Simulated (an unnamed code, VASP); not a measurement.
# Cross-check of SiNi between VASP and the unnamed code

Aim: how closely do two programs agree when they are given the same cell, functional and k mesh? The cell is a member of a volume series, scaled by 0.94 from a relaxed one, so a pressure remains.

Main program and level: unnamed code; plane waves, with VASP 6.6.1 beside it; single point at PBEsol, DFT+U.

## 1. The starting structure

Symmetry: Pnma, No. 62, orthorhombic system. The conventional cell has a = 4.934 Å, b = 3.239 Å, c = 5.349 Å, α = 90.00°, β = 90.00°, γ = 90.00°. Nearest to Si lie 6 Ni at 2.19 to 2.30 Å. Nearest to Ni lie 6 Si at 2.19 to 2.30 Å. Farther neighbours are not listed.

## 2. VASP: single point, PBEsol, DFT+U, volume scaled by 0.94

With cell and atoms fixed, the geometry can't cause a difference; cores, projectors, grids and the points listed under the comparison can.

Lines of VASP's logs that name or quote its potential files are left out.

INCAR

```
SYSTEM = SiNi
PREC = Accurate
ENCUT = 400
EDIFF = 1E-06
NELM = 100
ISMEAR = 0
SIGMA = 0.05
LREAL = .FALSE.
ALGO = Normal
GGA = PS
NBANDS = 43
ISPIN = 2
MAGMOM = 0 0 0 0 1 1 1 1
LDAU = .TRUE.
LDAUTYPE = 2
LDAUL = -1 2
LDAUU = 0 4
LDAUJ = 0 0
LDAUPRINT = 1
LASPH = .TRUE.
LMAXMIX = 4
LORBIT = 11
LWAVE = .FALSE.
LCHARG = .FALSE.
KPAR = 4
ISIF = 2
```

POSCAR

```
SiNi
1.0
    4.9337315794      0.0000000000      0.0000000000
    0.0000000000      3.2389271579      0.0000000000
    0.0000000000      0.0000000000      5.3492711698
Si Ni
4 4
Direct
    0.3197511308      0.7500000000      0.0869212313
    0.1802488692      0.2500000000      0.5869212313
    0.8197511308      0.7500000000      0.4130787687
    0.6802488692      0.2500000000      0.9130787687
    0.0098935867      0.2500000000      0.1872423958
    0.4901064133      0.7500000000      0.6872423958
    0.5098935867      0.2500000000      0.3127576042
    0.9901064133      0.7500000000      0.8127576042
```

KPOINTS

```
Automatic mesh
0
Gamma
5 7 4
0 0 0
```

Potentials, in the order of the species: Si and Ni (PBE family, release 64).

Started as:

```
$ mpirun -np 4 vasp_std
```

Numbers of over 12 decimals in the logs are rounded to 6 here.

The log of the run:

```text
[banner, memory and clock lines left out]
running    4 mpi-ranks, on    1 nodes
 distrk:  each k-point on    1 cores,    4 groups
 distr:  one band on    1 cores,    1 groups

 POSCAR found type information on POSCAR SiNi
 POSCAR found :  2 types and       8 ions
|                                                                             |
|               ----> ADVICE to this user running VASP <----                  |
|                                                                             |
|     You enforced a specific xc type in the INCAR file but a different       |
|     [... a line on the potential file left out ...]
|     I HOPE YOU KNOW WHAT YOU ARE DOING!                                     |
|                                                                             |

 LDA part: xc-table for (Slater+PW92), standard interpolation
 POSCAR, INCAR and KPOINTS ok, starting setup
 FFT: planning ... GRIDC
 FFT: planning ... GRID_SOFT
 FFT: planning ... GRID
 WAVECAR not read
 entering main loop
       N       E                     dE             d eps       ncg     rms          rms(c)
DAV:   1     0.351564591338E+03    0.35156E+03   -0.20129E+04  6192   0.132E+03
DAV:   2    -0.128934404436E+02   -0.36446E+03   -0.34237E+03  6195   0.307E+02
DAV:   3    -0.455537524664E+02   -0.32660E+02   -0.31597E+02  6830   0.110E+02
DAV:   4    -0.463923223368E+02   -0.83857E+00   -0.83479E+00  7403   0.173E+01
DAV:   5    -0.464130908621E+02   -0.20769E-01   -0.20761E-01  7345   0.248E+00    0.300E+01
DAV:   6    -0.499754983458E+02   -0.35624E+01   -0.56029E+01  7118   0.119E+02    0.232E+01
DAV:   7    -0.425742354540E+02    0.74013E+01   -0.24182E+01  7223   0.798E+01    0.663E+00
DAV:   8    -0.426008481453E+02   -0.26613E-01   -0.15243E+00  7346   0.637E+00    0.348E+00
DAV:   9    -0.425392601669E+02    0.61588E-01   -0.16717E-01  7416   0.583E+00    0.955E-01
DAV:  10    -0.425422064424E+02   -0.29463E-02   -0.20462E-02  8854   0.115E+00    0.481E-01
DAV:  11    -0.425426308234E+02   -0.42438E-03   -0.26883E-03  7168   0.417E-01    0.248E-01
DAV:  12    -0.425427706499E+02   -0.13983E-03   -0.91046E-04  8601   0.388E-01    0.142E-01
DAV:  13    -0.425428604037E+02   -0.89754E-04   -0.21997E-04  7608   0.194E-01    0.372E-02
DAV:  14    -0.425428561862E+02    0.42175E-05   -0.30999E-05  7550   0.576E-02    0.152E-02
DAV:  15    -0.425428562351E+02   -0.48952E-07   -0.55014E-06  5875   0.209E-02
   1 F= -.42542856E+02 E0= -.42542775E+02  d E =-.161788E-03  mag=    -0.0001
```

Parts of OUTCAR (step 2):

```text
ion  position               nearest neighbor table
   1  0.320  0.750  0.087-   8 2.19   7 2.23   7 2.23   5 2.29   5 2.29   6 2.30   4 2.58   4 2.58
                             3 3.02   3 3.02
   2  0.180  0.250  0.587-   7 2.19   8 2.23   8 2.23   6 2.29   6 2.29   5 2.30   3 2.58   3 2.58
                             4 3.02   4 3.02
   3  0.820  0.750  0.413-   6 2.19   5 2.23   5 2.23   7 2.29   7 2.29   8 2.30   2 2.58   2 2.58
                             1 3.02   1 3.02
   4  0.680  0.250  0.913-   5 2.19   6 2.23   6 2.23   8 2.29   8 2.29   7 2.30   1 2.58   1 2.58
                             2 3.02   2 3.02
   5  0.010  0.250  0.187-   4 2.19   3 2.23   3 2.23   1 2.29   1 2.29   2 2.30   7 2.56   7 2.56
                             8 2.58   8 2.58
   6  0.490  0.750  0.687-   3 2.19   4 2.23   4 2.23   2 2.29   2 2.29   1 2.30   8 2.56   8 2.56
                             7 2.58   7 2.58
   7  0.510  0.250  0.313-   2 2.19   1 2.23   1 2.23   3 2.29   3 2.29   4 2.30   5 2.56   5 2.56
                             6 2.58   6 2.58
   8  0.990  0.750  0.813-   1 2.19   2 2.23   2 2.23   4 2.29   4 2.29   3 2.30   6 2.56   6 2.56
                             5 2.58   5 2.58

  LATTYP: Found a simple orthorhombic cell.
 ALAT       =     3.2389271579
 B/A-ratio  =     1.5232610488
 C/A-ratio  =     1.6515564905

 Subroutine GETGRP returns: Found  8 space group operations
 (whereof  2 operations were pure point group operations)

The static configuration has the point symmetry S_2 .
 The point group associated with its full space group is D_2h.

 Found     36 irreducible k-points:

   k-points           NKPTS =     36   k-points in BZ     NKDIM =     36   number of bands    NBANDS=     43

   dimension x,y,z NGX =    32 NGY =   24 NGZ =   36
   dimension x,y,z NGXF=    64 NGYF=   48 NGZF=   72

   ENCUT  =  400.0 eV  29.40 Ry    5.42 a.u.   8.05  5.28  8.72*2*pi/ulx,y,z

   NELECT =      56.0000    total number of electrons

 k-points in reciprocal lattice and weights: Automatic mesh
   0.00000000  0.00000000  0.00000000       0.007
   0.20000000  0.00000000  0.00000000       0.014
   0.40000000  0.00000000  0.00000000       0.014
   0.00000000  0.14285714  0.00000000       0.014
   0.20000000  0.14285714  0.00000000       0.029
   0.40000000  0.14285714  0.00000000       0.029
   0.00000000  0.28571429  0.00000000       0.014
   0.20000000  0.28571429  0.00000000       0.029
   0.40000000  0.28571429  0.00000000       0.029
[...]
0.20000000  0.42857143  0.50000000       0.029
   0.40000000  0.42857143  0.50000000       0.029

atom =   5  type =  2  l = 2

 onsite density matrix

spin component  1

  0.8745  0.0235 -0.0000 -0.0000 -0.0000
  0.0235  0.8459  0.0000 -0.0000  0.0000
 -0.0000  0.0000  0.8887 -0.0169  0.0163
 -0.0000 -0.0000 -0.0169  0.8861 -0.0145
 -0.0000  0.0000  0.0163 -0.0145  0.8982

spin component  2

  0.8745  0.0235 -0.0000 -0.0000 -0.0000
  0.0235  0.8459  0.0000 -0.0000  0.0000
 -0.0000  0.0000  0.8886 -0.0169  0.0163
 -0.0000 -0.0000 -0.0169  0.8861 -0.0145
 -0.0000  0.0000  0.0163 -0.0145  0.8981

 occupancies and eigenvectors

  o =  0.8326  v =  0.0000  0.0000  0.0000  0.0000  0.0000 -0.4899  0.8718 -0.0000 -0.0000 -0.0000      0.0000  0.0000  0.0000  0.0000  0.0000  0.0000  0.0000  0.0000  0.0000  0.0000
  o =  0.8327  v = -0.4901  0.8717 -0.0000 -0.0000 -0.0000  0.0000  0.0000  0.0000  0.0000  0.0000      0.0000  0.0000  0.0000  0.0000  0.0000  0.0000  0.0000  0.0000  0.0000  0.0000
  o =  0.8704  v =  0.0000  0.0000  0.0000  0.0000  0.0000  0.0000 -0.0000 -0.6962 -0.7170  0.0345      0.0000  0.0000  0.0000  0.0000  0.0000  0.0000  0.0000  0.0000  0.0000  0.0000
[...]
o =  0.8704  v =  0.0000 -0.0000 -0.6954 -0.7178  0.0331  0.0000  0.0000  0.0000  0.0000  0.0000      0.0000  0.0000  0.0000  0.0000  0.0000  0.0000  0.0000  0.0000  0.0000  0.0000
  o =  0.8792  v =  0.0000  0.0000  0.0000  0.0000  0.0000  0.0000 -0.0000 -0.4525  0.4756  0.7543      0.0000  0.0000  0.0000  0.0000  0.0000  0.0000  0.0000  0.0000  0.0000  0.0000
  o =  0.8792  v =  0.0000 -0.0000 -0.4537  0.4744  0.7544  0.0000  0.0000  0.0000  0.0000  0.0000      0.0000  0.0000  0.0000  0.0000  0.0000  0.0000  0.0000  0.0000  0.0000  0.0000
  o =  0.8878  v =  0.0000  0.0000  0.0000  0.0000  0.0000 -0.8718 -0.4899  0.0000  0.0000 -0.0000      0.0000  0.0000  0.0000  0.0000  0.0000  0.0000  0.0000  0.0000  0.0000  0.0000
  o =  0.8878  v = -0.8717 -0.4901  0.0000  0.0000 -0.0000  0.0000  0.0000  0.0000  0.0000  0.0000      0.0000  0.0000  0.0000  0.0000  0.0000  0.0000  0.0000  0.0000  0.0000  0.0000
  o =  0.9233  v =  0.0000  0.0000  0.0000  0.0000  0.0000  0.0000  0.0000  0.5573 -0.5095  0.6556      0.0000  0.0000  0.0000  0.0000  0.0000  0.0000  0.0000  0.0000  0.0000  0.0000
  o =  0.9233  v =  0.0000  0.0000  0.5573 -0.5096  0.6556  0.0000  0.0000  0.0000  0.0000  0.0000      0.0000  0.0000  0.0000  0.0000  0.0000  0.0000  0.0000  0.0000  0.0000  0.0000

 average (electrostatic) potential at core
       1 -77.4953       2 -77.4953       3 -77.4953       4 -77.4953       5 -79.1836
       6 -79.1836       7 -79.1836       8 -79.1836

 E-fermi :  11.8761

 spin component 1
 k-point     1 :       0.0000    0.0000    0.0000
  band No.  band energies     occupation
    ...
     24       9.1197      1.00000
     25       9.7775      1.00000
     26      10.3567      1.00000
     27      10.6453      1.00000
     28      10.7770      1.00000
     29      12.6154      0.00000
     30      13.4850      0.00000
     31      15.6661      0.00000
     32      16.2449      0.00000
     33      16.3274      0.00000
    ...

 k-point     2 :       0.2000    0.0000    0.0000
  band No.  band energies     occupation
    ...
     24       9.1902      1.00000
     25       9.5321      1.00000
     26      10.0002      1.00000
     27      10.8216      1.00000
     28      11.3068      1.00000
     29      13.8500      0.00000
     30      14.0292      0.00000
     31      15.1656      0.00000
     32      16.2815      0.00000
     33      16.5928      0.00000
    ...

 k-point     3 :       0.4000    0.0000    0.0000
  band No.  band energies     occupation
    ...
     22       8.9110      1.00000
     23       9.1557      1.00000
     24       9.2001      1.00000
     25       9.2383      1.00000
     26       9.4196      1.00000
     27      12.1841      0.00000
     28      12.4665      0.00000
     29      13.8697      0.00000
     30      14.1209      0.00000
     31      16.0962      0.00000
    ...

 k-point     4 :       0.0000    0.1429    0.0000
  band No.  band energies     occupation
    ...
     24       9.2522      1.00000
     25       9.9092      1.00000
     26      10.2708      1.00000
     27      10.3859      1.00000
     28      10.8189      1.00000
     29      12.5769      0.00000
     30      13.6366      0.00000
     31      13.8019      0.00000
     32      14.7371      0.00000
     33      16.0579      0.00000
    ...

 k-point     5 :       0.2000    0.1429    0.0000
  band No.  band energies     occupation
    ...
     24       9.3082      1.00000
     25      10.0129      1.00000
     26      10.0340      1.00000
     27      10.3354      1.00000
     28      10.9006      1.00000
     29      13.1327      0.00000
     30      14.1149      0.00000
     31      14.2236      0.00000
     32      14.9950      0.00000
     33      15.5959      0.00000
    ...

 k-point     6 :       0.4000    0.1429    0.0000
  band No.  band energies     occupation
    ...
     23       9.1066      1.00000
     24       9.3035      1.00000
     25       9.5168      1.00000
     26       9.6999      1.00000
     27      11.2030      1.00000
     28      12.1705      0.00000
     29      12.4256      0.00000
     30      14.3759      0.00000
     31      15.4856      0.00000
     32      15.5736      0.00000
    ...

  Total        7.7960437      7.4973903      7.3395283     -0.0000000      0.0000000      0.0000000
  in kB      146.1213032    140.5236398    137.5648304     -0.0000000      0.0000000      0.0000000
  external PRESSURE =     141.4032578 kB  Pullay stress =       0.0000000 kB

  energy-cutoff  :      400.00
  volume of cell :       85.48
      direct lattice vectors                 reciprocal lattice vectors
     4.933731579  0.000000000  0.000000000     0.202686341  0.000000000  0.000000000
     0.000000000  3.238927158  0.000000000     0.000000000  0.308744208  0.000000000
     0.000000000  0.000000000  5.349271170     0.000000000  0.000000000  0.186941355

 POSITION                                       TOTAL-FORCE (eV/Angst)
 -----------------------------------------------------------------------------------
      1.57757      2.42920      0.46497         0.098159     -0.000000      0.072095
      0.88930      0.80973      3.13960        -0.098159     -0.000000      0.072095
      4.04443      2.42920      2.20967         0.098159     -0.000000     -0.072095
      3.35617      0.80973      4.88431        -0.098159     -0.000000     -0.072095
      0.04881      0.80973      1.00161         0.112064     -0.000000     -0.151310
      2.41805      2.42920      3.67625        -0.112064      0.000000     -0.151310
      2.51568      0.80973      1.67303         0.112064      0.000000      0.151310
      4.88492      2.42920      4.34766        -0.112064      0.000000      0.151310
 -----------------------------------------------------------------------------------
    total drift:                                0.000000     -0.000000      0.000000

  FREE ENERGIE OF THE ION-ELECTRON SYSTEM (eV)
  ---------------------------------------------------
  free  energy   TOTEN  =       -42.5428562351 eV

  energy  without entropy=      -42.5426944473  energy(sigma->0) =      -42.54277534

 total charge
# of ion       s       p       d       tot
------------------------------------------
    1        0.765   0.907   0.000   1.671
    2        0.765   0.907   0.000   1.671
    3        0.765   0.907   0.000   1.671
    4        0.765   0.907   0.000   1.671
    5        0.552   0.762   8.746  10.060
    6        0.552   0.762   8.746  10.060
    7        0.552   0.762   8.746  10.060
    8        0.552   0.762   8.746  10.060
--------------------------------------------------
tot          5.264   6.676  34.983  46.923

 magnetization (x)
# of ion       s       p       d       tot
------------------------------------------
    1        0.000  -0.000   0.000  -0.000
    2        0.000  -0.000   0.000  -0.000
    3        0.000  -0.000   0.000  -0.000
    4        0.000  -0.000   0.000  -0.000
    5       -0.000  -0.000   0.000   0.000
    6       -0.000  -0.000   0.000   0.000
    7       -0.000  -0.000   0.000   0.000
    8       -0.000  -0.000   0.000   0.000
--------------------------------------------------
tot         -0.000  -0.000   0.000   0.000

[... 6 further parts left out ...]
```

The moments of VASP's start collapse, so its state is non-magnetic. The k-mesh is coarse for a metal. A U on the itinerant d states of such a compound is hard to justify; it moves the bands at the Fermi level. The PAW data sets were made with PBE, which is usual practice but a small mismatch for other functionals. The scan keeps the cell's shape and the fractional positions fixed.

(Part 1 of 3 ends here.)

[Lines on the potential files, build, host, timing and source positions are cut from VASP's logs without a mark.]

[Logs are printed without paths, hosts, clocks, repeated set-up lines and the standing remarks that a program may print on its own settings, such as how far it seeks lower states.]

[Hosts, paths, dates, database ids (printed as entryN), source tags and the programs' standing remarks are cut or masked in the printed files.]
